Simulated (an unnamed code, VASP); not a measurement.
# Cross-check of Li2O between VASP and the unnamed code

One calculation is typed for both programs; each brings its own data sets and cutoff. How far apart do they land? The cell comes out of the VASP series on this material, whose earlier steps may have relaxed, scaled or displaced it; both programs get it as it stands.

Program: the unnamed code. Level of theory: plane waves, with VASP 6.6.1 beside it; relaxation of cell and atoms at r2SCAN. Results are calculated unless marked as measured.

### Step 1. Starting point

Symmetry: Fm-3m, No. 225, cubic system. The conventional cell has a = 4.570 Å, b = 4.570 Å, c = 4.570 Å, α = 90.00°, β = 90.00°, γ = 90.00°. Nearest to O lie 8 Li at 1.98 Å. Li has 4 O at 1.98 Å nearest. Farther neighbours and most contacts between anions are not listed.

As a file:

```cif
data_structure
_symmetry_space_group_name_H-M 'P 1'
_symmetry_Int_Tables_number 1
_cell_length_a 3.2314
_cell_length_b 3.2314
_cell_length_c 3.2314
_cell_angle_alpha 60.000
_cell_angle_beta 60.000
_cell_angle_gamma 60.000
_cell_volume 23.86
loop_
_atom_site_label
_atom_site_type_symbol
_atom_site_fract_x
_atom_site_fract_y
_atom_site_fract_z
_atom_site_occupancy
O1 O 0.00000 0.00000 0.00000 1
Li2 Li 0.75000 0.75000 0.75000 1
Li3 Li 0.25000 0.25000 0.25000 1
```

### Step 2. The unnamed code: relaxation of cell and atoms, r2SCAN

The unnamed code runs on its default PAW (the set named soft_2) files.

The relaxed volume is the usual yardstick between codes: its relative difference is about their pressure difference at one cell divided by the bulk modulus.

Contents of input.yaml:

```yaml
crystal:
  lattice:
    - [0.0, 2.2849785768, 2.2849785768]
    - [2.2849785768, 0.0, 2.2849785768]
    - [2.2849785768, 2.2849785768, 0.0]
  atoms:
    - { symbol: O, position: [0.0, 0.0, 0.0] }
    - { symbol: Li, position: [0.75, 0.75, 0.75] }
    - { symbol: Li, position: [0.25, 0.25, 0.25] }
hamiltonian:
  xc: r2scan
  pseudopotentials: { kind: paw }
kpoints:
  mp_grid: { grid: [8, 8, 8] }
scf:
  occupations: { method: gaussian, width: 0.03 }
relax:
  f_tol: 0.01
  max_steps: 60
  cell: { stress_tol: 0.05 }
output:
  forces: true
  stress: true
```

The run is started by

```console
dft run input.yaml --threads 4 --pin off --max-ram 9216MiB --backend cpu --events-out ev --progress --plain --runs-dir out
```

Numbers of over 12 decimals in the logs are rounded to 6 here.

The log of the run:

```text
Engine: dft, aarch64-unknown-linux-gnu
Pseudopotentials: kind: paw
Pseudopotential: O, paw, valence charge 6, recommended cutoff 500 eV (meta_gga), O.paw
Pseudopotential: Li, paw, valence charge 3, recommended cutoff 500 eV (meta_gga), Li.paw
Functional definition: r2SCAN
  parameter k0 = 0.174
  parameter k1 = 0.065
  parameter a1 = 4.9479
  exchange = r2scan_x(k0 = k0, k1 = k1, a1 = a1)
  correlation = r2scan_c
Crystal: 3 atoms, lattice volume = 23.860 Å³
Basis set: ecut = 500 eV, 609 PW (Γ), exchange–correlation on 96×96×96 points (64 copies of the dense FFT grid, shifted against one another)
Bands: 10, of which v1, the nominal top of the filled ones, is band 6 counted from 1 (5 counted from 0)
Symmetry: 48 space group operations
Space group: Fm-3m (ITA 225), of the structure as read, at distance tolerance 2.9e-5 Å
k-points: 29 of 512
Non-local potential: O, projectors of the file, l = 0: 2, l = 1: 2, l = 2: 1
Non-local potential: Li, projectors of the file, l = 0: 3, l = 1: 2, l = 2: 1
PAW form: soft (Blöchl's): semilocal exchange-correlation on the pseudo side does not see the compensation charge
PAW frozen core: O, regenerated for the run's functional (the file was generated under x = pbe(κ = 0.804, μ = 0.219515), c = pbe(β = 0.066725))
PAW one-centre angular grid: O, 302 points (default); XC on 160 Gauss nodes
PAW one-centre angular grid: Li, 302 points (default); XC on 327 of its mesh's 2665 points in the sphere
Initial density: superposition of atomic densities (neutral atoms: chi_scale 0, normalization atom), corrected by the library's trained network
Initial wavefunctions: pseudopotential atomic-orbital guess
Functional: x = r2scan, c = r2scan; τ floored in thin density (d = 2e-4 eV/Å³)
SCF iter   1: F=—  HF=-982.102694 eV  |F-HF|=—  |Δ(HF+E_count)|=         —  Δρ=6.79e-3  dr2=1.21e-2  dr2_τ=6.32e-2  ethr=1.77e-3  ⟨swp⟩=5.7  Hψ=1689  notcnv=0
preconditioner: auto → none  [insulator: Δε(μ)=5.883 eV  Ē_g=17.597 eV  σ=0.030 eV  W_gap=1.00  n_scr=8 (ndim 8)  ℏωp=21.5 eV  f_vac=0.000  D(μ)=0.00/eV (n_scr^D=0)  ε∞_Penn≈2.5]
SCF iter   2: F=—  HF=-982.197154 eV  |F-HF|=—  |Δ(HF+E_count)|=   9.45e-2  Δρ=5.18e-3  dr2=2.17e-3  dr2_τ=6.75e-4  ethr=1.01e-4  ⟨swp⟩=3.0  Hψ=921  notcnv=0
SCF iter   3: F=—  HF=-982.196949 eV  |F-HF|=—  |Δ(HF+E_count)|=   2.04e-4  Δρ=1.73e-3  dr2=5.21e-4  dr2_τ=4.29e-5  ethr=1.81e-5  ⟨swp⟩=2.1  Hψ=476  notcnv=0
SCF iter   4: F=—  HF=-982.196893 eV  |F-HF|=—  |Δ(HF+E_count)|=   5.61e-5  Δρ=6.39e-4  dr2=4.90e-5  dr2_τ=4.71e-6  ethr=4.34e-6  ⟨swp⟩=1.0  Hψ=290  notcnv=0
SCF iter   5: F=—  HF=-982.196888 eV  |F-HF|=—  |Δ(HF+E_count)|=   5.32e-6  Δρ=1.45e-4  dr2=1.36e-6  dr2_τ=3.30e-7  ethr=4.08e-7  ⟨swp⟩=1.0  Hψ=292  notcnv=0
SCF iter   6: F=-982.196888 eV  HF=-982.196888 eV  |F-HF|=3.32e-8  |Δ(HF+E_count)|=   1.80e-7  Δρ=2.70e-5  dr2=5.36e-8  dr2_τ=9.02e-9  ethr=8.33e-10  ⟨swp⟩=2.0  Hψ=1043  notcnv=0
SCF 1 converged in 6 iterations: F = -982.196888 eV  dr2 = 5.36e-8
  greatest PAW one-centre occupation: 0.999 electrons in one spin orbital (limit 2), on the Li atom at site 2 (counted from 0), in its partial waves of l = 0
relax step   1: F+E_penalty+E_count = -982.19688791 eV  Δ(F+E_penalty+E_count) = +0.000e0 eV  max|allowed force component| = 9.252e-18 eV/Å  Δτ_max = 0.0000 Å  P = +0.167 GPa  Ω = 23.860 Å³  (6 SCF iters, dr2 threshold 1.00e-7 eV, accepted)
[...]
relax step   2: F+E_penalty+E_count = -982.19689671 eV  Δ(F+E_penalty+E_count) = -8.808e-6 eV  max|allowed force component| = 9.560e-17 eV/Å  Δτ_max = 0.0000 Å  P = +0.114 GPa  Ω = 23.875 Å³  energy of the carried Pulay correction = -3.666e-6 eV  (3 SCF iters, dr2 threshold 6.96e-8 eV, accepted)
[...]
relax step   3: F+E_penalty+E_count = -982.19689991 eV  Δ(F+E_penalty+E_count) = -3.195e-6 eV  max|allowed force component| = 1.264e-16 eV/Å  Δτ_max = 0.0000 Å  P = +0.002 GPa  Ω = 23.905 Å³  energy of the carried Pulay correction = -1.149e-5 eV  (4 SCF iters, dr2 threshold 3.22e-8 eV, accepted)
[...]
relax step   4: F+E_penalty+E_count = -982.19690330 eV  Δ(F+E_penalty+E_count) = -3.390e-6 eV  max|allowed force component| = 4.318e-17 eV/Å  Δτ_max = 0.0000 Å  P = +0.002 GPa  Ω = 23.905 Å³  stress off target by 2.39e-3 GPa  SCF on the basis re-selected at this cell (its energy is not comparable with the rows above)  (4 SCF iters)
basis re-selected at this cell: Δ(F+E_penalty+E_count) = -3.390e-6 eV, ΔP = +0.000 GPa vs the last step (what re-selecting the basis moved, of the pressure what is left beyond the Pulay correction that the steps carried, after the strain that the cell walked since its last selection, with what the two solves' SCF thresholds leave and, on support functions, any second-order correction that the steps lacked; it is no m [...]
SCF converged after 4 iterations
Free energy (F): -982.196903 eV
Harris-Foulkes:  -982.196903 eV  (|F-HF|=2.30e-11)
Internal energy: -982.196903 eV  (E = F + TS)
E sigma→0 (E₀):  -982.196903 eV
Fermi energy:    5.617852 eV
--- Per-component energies (eV) ---
  E_band       = -182.789044
  E_kinetic    = 224.593205
  E_local      = -562.317499  (includes V_loc(G=0)·N_el)
  E_nonlocal   = -18.737489
  E_hartree    = 186.535911
  E_xc         = -96.850840
  E_vxc        = -139.486866  (∫ρ·V_xc dr)
  E_paw        = -203.780980  (= ΣΔE_a)
  E_vpaw       = -68.955425  (= ΣTr[D̂ρ^β])
  E_aug_tail   = 0.000911  (compensation charges beyond the density's cutoff)
  E_vtau       = 9.042285  (kinetic-family band-sum trace: ∫τ·v_τ [+ j·A + Jᵃ·Aᵃ] dr)
  E_ewald      = -511.608181
  E_core_change = -0.031941  (= ΣΔE_core)
  E_smearing   = -0.000000  (= −TS)
  E_closure    = 0.000000  (closes the sum)
  Σ components = -982.196903   (vs F -982.196903, Δ=0.00e0)
--- Forces (eV/Å), atoms counted from 1 ---
  atom   1  O     -0.00000000     0.00000000     0.00000000
  atom   2  Li    -0.00000000     0.00000000     0.00000000
  atom   3  Li    -0.00000000    -0.00000000     0.00000000
  max |Σ_I F_I| component: 9.25e-17 eV/Å
--- Stress (GPa, compression-positive) ---
        0.002390      -0.000000      -0.000000
       -0.000000       0.002390      -0.000000
       -0.000000       0.000000       0.002390
  P = ⅓ Tr σ = 0.0024 GPa (0.024 kbar)
--- Relaxed structure (3 steps of the walk, 3 accepted, 1 SCFs on fresh bases) ---
  F+E_penalty+E_count = -982.19690330 eV   max|allowed force component| = 4.318e-17 eV/Å   (the final SCF, on the basis selected at the relaxed cell)
  cell:  # Å, volume = 23.9051 Å³
    - [0, 2.286408, 2.286408]
    - [2.286408, 0, 2.286408]
    - [2.286408, 2.286408, 0]
  atoms:
    - { symbol: O, position: [0, 0, 0] }
    - { symbol: Li, position: [0.750000, 0.750000, 0.750000] }
    - { symbol: Li, position: [0.25, 0.25, 0.25] }
```

Wall time 1.7 s (4 threads of Arm Neoverse V1, shared host); peak memory 0.36 GiB; 5 s of CPU time.

### Step 3. VASP: relaxation of cell and atoms, r2SCAN

The same cell, functional, mesh and smearing now go to VASP, with its own data sets and cutoff.

Lines of VASP's logs that name or quote its potential files are left out.

Contents of INCAR:

```
SYSTEM = Li2O
PREC = Accurate
ENCUT = 700
EDIFF = 1E-07
NELM = 100
ISMEAR = 0
SIGMA = 0.03
LREAL = .FALSE.
ALGO = Normal
METAGGA = R2SCAN
LASPH = .TRUE.
NBANDS = 12
LORBIT = 11
LWAVE = .FALSE.
LCHARG = .FALSE.
KPAR = 4
IBRION = 2
NSW = 50
ISIF = 3
EDIFFG = -0.002
```

Contents of POSCAR:

```
Li2O
1.0
    0.0000000000      2.2849785768      2.2849785768
    2.2849785768      0.0000000000      2.2849785768
    2.2849785768      2.2849785768      0.0000000000
O Li
1 2
Direct
    0.0000000000      0.0000000000      0.0000000000
    0.7500000000      0.7500000000      0.7500000000
    0.2500000000      0.2500000000      0.2500000000
```

Contents of KPOINTS:

```
Automatic mesh
0
Gamma
8 8 8
0 0 0
```

The projector-augmented-wave data sets are O and Li_sv (PBE family, release 64).

The run is started by

```console
mpirun -np 4 vasp_std
```

The log of the run:

```text
[banner, memory and clock lines left out]
running    4 mpi-ranks, on    1 nodes
 distrk:  each k-point on    1 cores,    4 groups
 distr:  one band on    1 cores,    1 groups

 POSCAR found type information on POSCAR O Li
 POSCAR found :  2 types and       3 ions
|                                                                             |
|               ----> ADVICE to this user running VASP <----                  |
|                                                                             |
|     You enforced a specific xc type in the INCAR file but a different       |
|     [... a line on the potential file left out ...]
|     I HOPE YOU KNOW WHAT YOU ARE DOING!                                     |
|                                                                             |

 LDA part: xc-table for (None), standard interpolation
 POSCAR, INCAR and KPOINTS ok, starting setup
 FFT: planning ... GRIDC
 FFT: planning ... GRID_SOFT
 FFT: planning ... GRID
 WAVECAR not read
 entering main loop
       N       E                     dE             d eps       ncg     rms          rms(c)
DAV:   1     0.500740062266E+02    0.50074E+02   -0.71914E+03   696   0.137E+03
DAV:   2    -0.149028790282E+02   -0.64977E+02   -0.61366E+02   812   0.272E+02
DAV:   3    -0.214085224441E+02   -0.65056E+01   -0.64449E+01  1320   0.644E+01
DAV:   4    -0.214587656810E+02   -0.50243E-01   -0.50232E-01   840   0.778E+00
DAV:   5    -0.214591949646E+02   -0.42928E-03   -0.42928E-03  1008   0.542E-01    0.675E+00
DAV:   6    -0.167230853372E+02    0.47361E+01   -0.47695E+00   760   0.137E+01    0.206E+00
DAV:   7    -0.168111671126E+02   -0.88082E-01   -0.22290E-01   736   0.381E+00    0.158E+00
DAV:   8    -0.168515539137E+02   -0.40387E-01   -0.18329E-01   752   0.381E+00    0.807E-01
DAV:   9    -0.168499729519E+02    0.15810E-02   -0.17672E-01   764   0.278E+00    0.705E-01
DAV:  10    -0.168408436955E+02    0.91293E-02   -0.23604E-02   772   0.983E-01    0.225E-01
DAV:  11    -0.168400326533E+02    0.81104E-03   -0.31384E-03   792   0.471E-01    0.246E-02
DAV:  12    -0.168400534723E+02   -0.20819E-04   -0.69873E-05   964   0.704E-02    0.129E-02
DAV:  13    -0.168401264255E+02   -0.72953E-04   -0.21281E-05   860   0.366E-02    0.577E-03
DAV:  14    -0.168401334864E+02   -0.70609E-05   -0.28591E-06   832   0.111E-02    0.591E-04
DAV:  15    -0.168401301901E+02    0.32963E-05   -0.88745E-08   644   0.284E-03    0.482E-04
DAV:  16    -0.168401257761E+02    0.44140E-05   -0.93164E-09   388   0.868E-04    0.112E-04
DAV:  17    -0.168401257003E+02    0.75815E-07   -0.42442E-09   384   0.503E-04
   1 F= -.16840126E+02 E0= -.16840126E+02  d E =-.168401E+02
 curvature:   0.00 expect dE= 0.000E+00 dE for cont linesearch  0.000E+00
 trial: gam= 0.00000 g(F)=  0.458E-47 g(S)=  0.555E-05 ort = 0.000E+00 (trialstep = 0.100E+01)
 search vector abs. value=  0.555E-05
 bond charge predicted
       N       E                     dE             d eps       ncg     rms          rms(c)
DAV:   1    -0.168401475456E+02   -0.21769E-04   -0.30375E-04   712   0.150E-01    0.317E-02
DAV:   2    -0.168401146491E+02    0.32896E-04   -0.86173E-05   828   0.651E-02    0.977E-03
DAV:   3    -0.168401156911E+02   -0.10420E-05   -0.21502E-06   816   0.153E-02    0.588E-03
DAV:   4    -0.168401164191E+02   -0.72797E-06   -0.32598E-07   976   0.587E-03    0.649E-04
DAV:   5    -0.168401155310E+02    0.88811E-06   -0.64986E-08   392   0.265E-03    0.118E-04
DAV:   6    -0.168401147532E+02    0.77774E-06   -0.43079E-09   372   0.788E-04    0.693E-05
DAV:   7    -0.168401147318E+02    0.21384E-07   -0.91944E-10   372   0.320E-04
   2 F= -.16840115E+02 E0= -.16840115E+02  d E =0.109685E-04
 trial-energy change:    0.000011  1 .order   -0.000004   -0.000006   -0.000002
 step:   1.4197(harm=  1.4197)  dis= 0.00000  next Energy=   -16.840130 (dE=-0.394E-05)
 reached required accuracy - stopping structural energy minimisation
```

Parts of OUTCAR (step 3):

```text
ion  position               nearest neighbor table
   1  0.000  0.000  0.000-   2 1.98   2 1.98   2 1.98   3 1.98   3 1.98   3 1.98   3 1.98   2 1.98

  LATTYP: Found a face centered cubic cell.
 ALAT       =     4.5699571536

 Subroutine GETGRP returns: Found 48 space group operations
 (whereof 48 operations were pure point group operations)

The static configuration has the point symmetry O_h .

 Found     29 irreducible k-points:

   k-points           NKPTS =     29   k-points in BZ     NKDIM =     29   number of bands    NBANDS=     12

   dimension x,y,z NGX =    28 NGY =   28 NGZ =   28
   dimension x,y,z NGXF=    56 NGYF=   56 NGZF=   56

   ENCUT  =  700.0 eV  51.45 Ry    7.17 a.u.   6.97  6.97  6.97*2*pi/ulx,y,z

   NELECT =      12.0000    total number of electrons

 k-points in reciprocal lattice and weights: Automatic mesh
   0.00000000  0.00000000  0.00000000       0.002
   0.12500000  0.00000000  0.00000000       0.016
   0.25000000  0.00000000  0.00000000       0.016
   0.37500000  0.00000000  0.00000000       0.016
   0.50000000  0.00000000  0.00000000       0.008
   0.12500000  0.12500000  0.00000000       0.012
   0.25000000  0.12500000  0.00000000       0.047
   0.37500000  0.12500000  0.00000000       0.047
   0.50000000  0.12500000  0.00000000       0.047
[...]
-0.37500000  0.50000000  0.12500000       0.023
  -0.25000000  0.50000000  0.25000000       0.012

 average (electrostatic) potential at core
       1 -74.5158       2 -64.7114       3 -64.7114

 E-fermi :   1.3443

 k-point     1 :       0.0000    0.0000    0.0000
  band No.  band energies     occupation
    ...
      2     -42.7850      2.00000
      3     -15.3093      2.00000
      4       1.1125      2.00000
      5       1.1125      2.00000
      6       1.1125      2.00000
      7       7.4864      0.00000
      8      14.4131      0.00000
      9      14.4133      0.00000
     10      14.4133      0.00000
     11      21.6813      0.00000
    ...

 k-point     2 :       0.1250    0.0000    0.0000
  band No.  band energies     occupation
    ...
      2     -42.7964      2.00000
      3     -15.2821      2.00000
      4       0.6096      2.00000
      5       1.0384      2.00000
      6       1.0384      2.00000
      7       7.8888      0.00000
      8      14.4482      0.00000
      9      14.6379      0.00000
     10      14.6380      0.00000
     11      20.1560      0.00000
    ...

 k-point     3 :       0.2500    0.0000    0.0000
  band No.  band energies     occupation
    ...
      2     -42.8295      2.00000
      3     -15.2132      2.00000
      4      -0.4386      2.00000
      5       0.8695      2.00000
      6       0.8695      2.00000
      7       8.8894      0.00000
      8      14.2389      0.00000
      9      14.8529      0.00000
     10      14.8530      0.00000
     11      19.3597      0.00000
    ...

  Total       -0.0031694     -0.0031694     -0.0031694      0.0000000      0.0000000     -0.0000000
  in kB       -0.2129267     -0.2129267     -0.2129267      0.0000000      0.0000000     -0.0000000
  external PRESSURE =      -0.2129267 kB  Pullay stress =       0.0000000 kB

  energy-cutoff  :      700.00
  volume of cell :       23.85
      direct lattice vectors                 reciprocal lattice vectors
    -0.000000000  2.284584634  2.284584634    -0.218858165  0.218858165  0.218858165
     2.284584634  0.000000000  2.284584634     0.218858165 -0.218858165  0.218858165
     2.284584634  2.284584634 -0.000000000     0.218858165  0.218858165 -0.218858165

 POSITION                                       TOTAL-FORCE (eV/Angst)
 -----------------------------------------------------------------------------------
      2.28458      0.00000      2.28458        -0.000000     -0.000000     -0.000000
      3.42688      3.42688      3.42688         0.000000      0.000000     -0.000000
      1.14229      1.14229      1.14229         0.000000     -0.000000      0.000000
 -----------------------------------------------------------------------------------
    total drift:                                0.000000      0.000000      0.000000

  FREE ENERGIE OF THE ION-ELECTRON SYSTEM (eV)
  ---------------------------------------------------
  free  energy   TOTEN  =       -16.8401147318 eV

  energy  without entropy=      -16.8401147318  energy(sigma->0) =      -16.84011473

 reached required accuracy - stopping structural energy minimisation

 total charge
# of ion       s       p       d       tot
------------------------------------------
    1        1.534   3.543   0.000   5.077
    2        2.034   0.034   0.000   2.068
    3        2.034   0.034   0.000   2.068
--------------------------------------------------
tot          5.601   3.612   0.000   9.213

[... 3 further parts left out ...]
```

The run keeps the 48 symmetry operations of its start, so it cannot find a distortion of lower symmetry.

### Step 4. Differences

Known differences besides the PAW data sets themselves: VASP keeps PBE cores, the unnamed code makes them for the functional; both relaxations stop at a tolerance, which leaves soft axes loose, and VASP keeps its plane-wave basis; the cutoff is 500 eV in the unnamed code and 700 eV in VASP; the unnamed code adds a Pulay correction to the stress that steers its cell, VASP none. Total energies have different zeros and are not compared.

The two programs side by side:

```tsv
quantity	unnamed code	VASP	difference
volume (Å³)	23.91	23.85	+0.24 %
edge a after relaxation, in the typed setting (Å)	3.233	3.231	+0.08 %
```

The walks stopped with 0.00 GPa left in the unnamed code and -0.02 GPa in VASP; each walk ends within a tolerance, so the volume difference is uncertain by about these residues over the bulk modulus, most in soft cells.

### Step 5. What came out

* difference in volume (relaxation of cell and atoms, r2SCAN): 0.24 %

The difference in volume is 0.24 % (relaxation of cell and atoms, r2SCAN), within the 1.2 % picked in this series as the mark of a large difference, as far as the stopping tolerances let one tell. Differences of this kind measure data sets and numerical settings, not the functional's error against experiment.

[Lines on the potential files, build, host, timing and source positions are cut from VASP's logs without a mark.]

[Logs are printed without paths, hosts, clocks, repeated set-up lines and the standing remarks that a program may print on its own settings, such as how far it seeks lower states.]

[Hosts, paths, dates, database ids (printed as entryN), source tags and the programs' standing remarks are cut or masked in the printed files.]
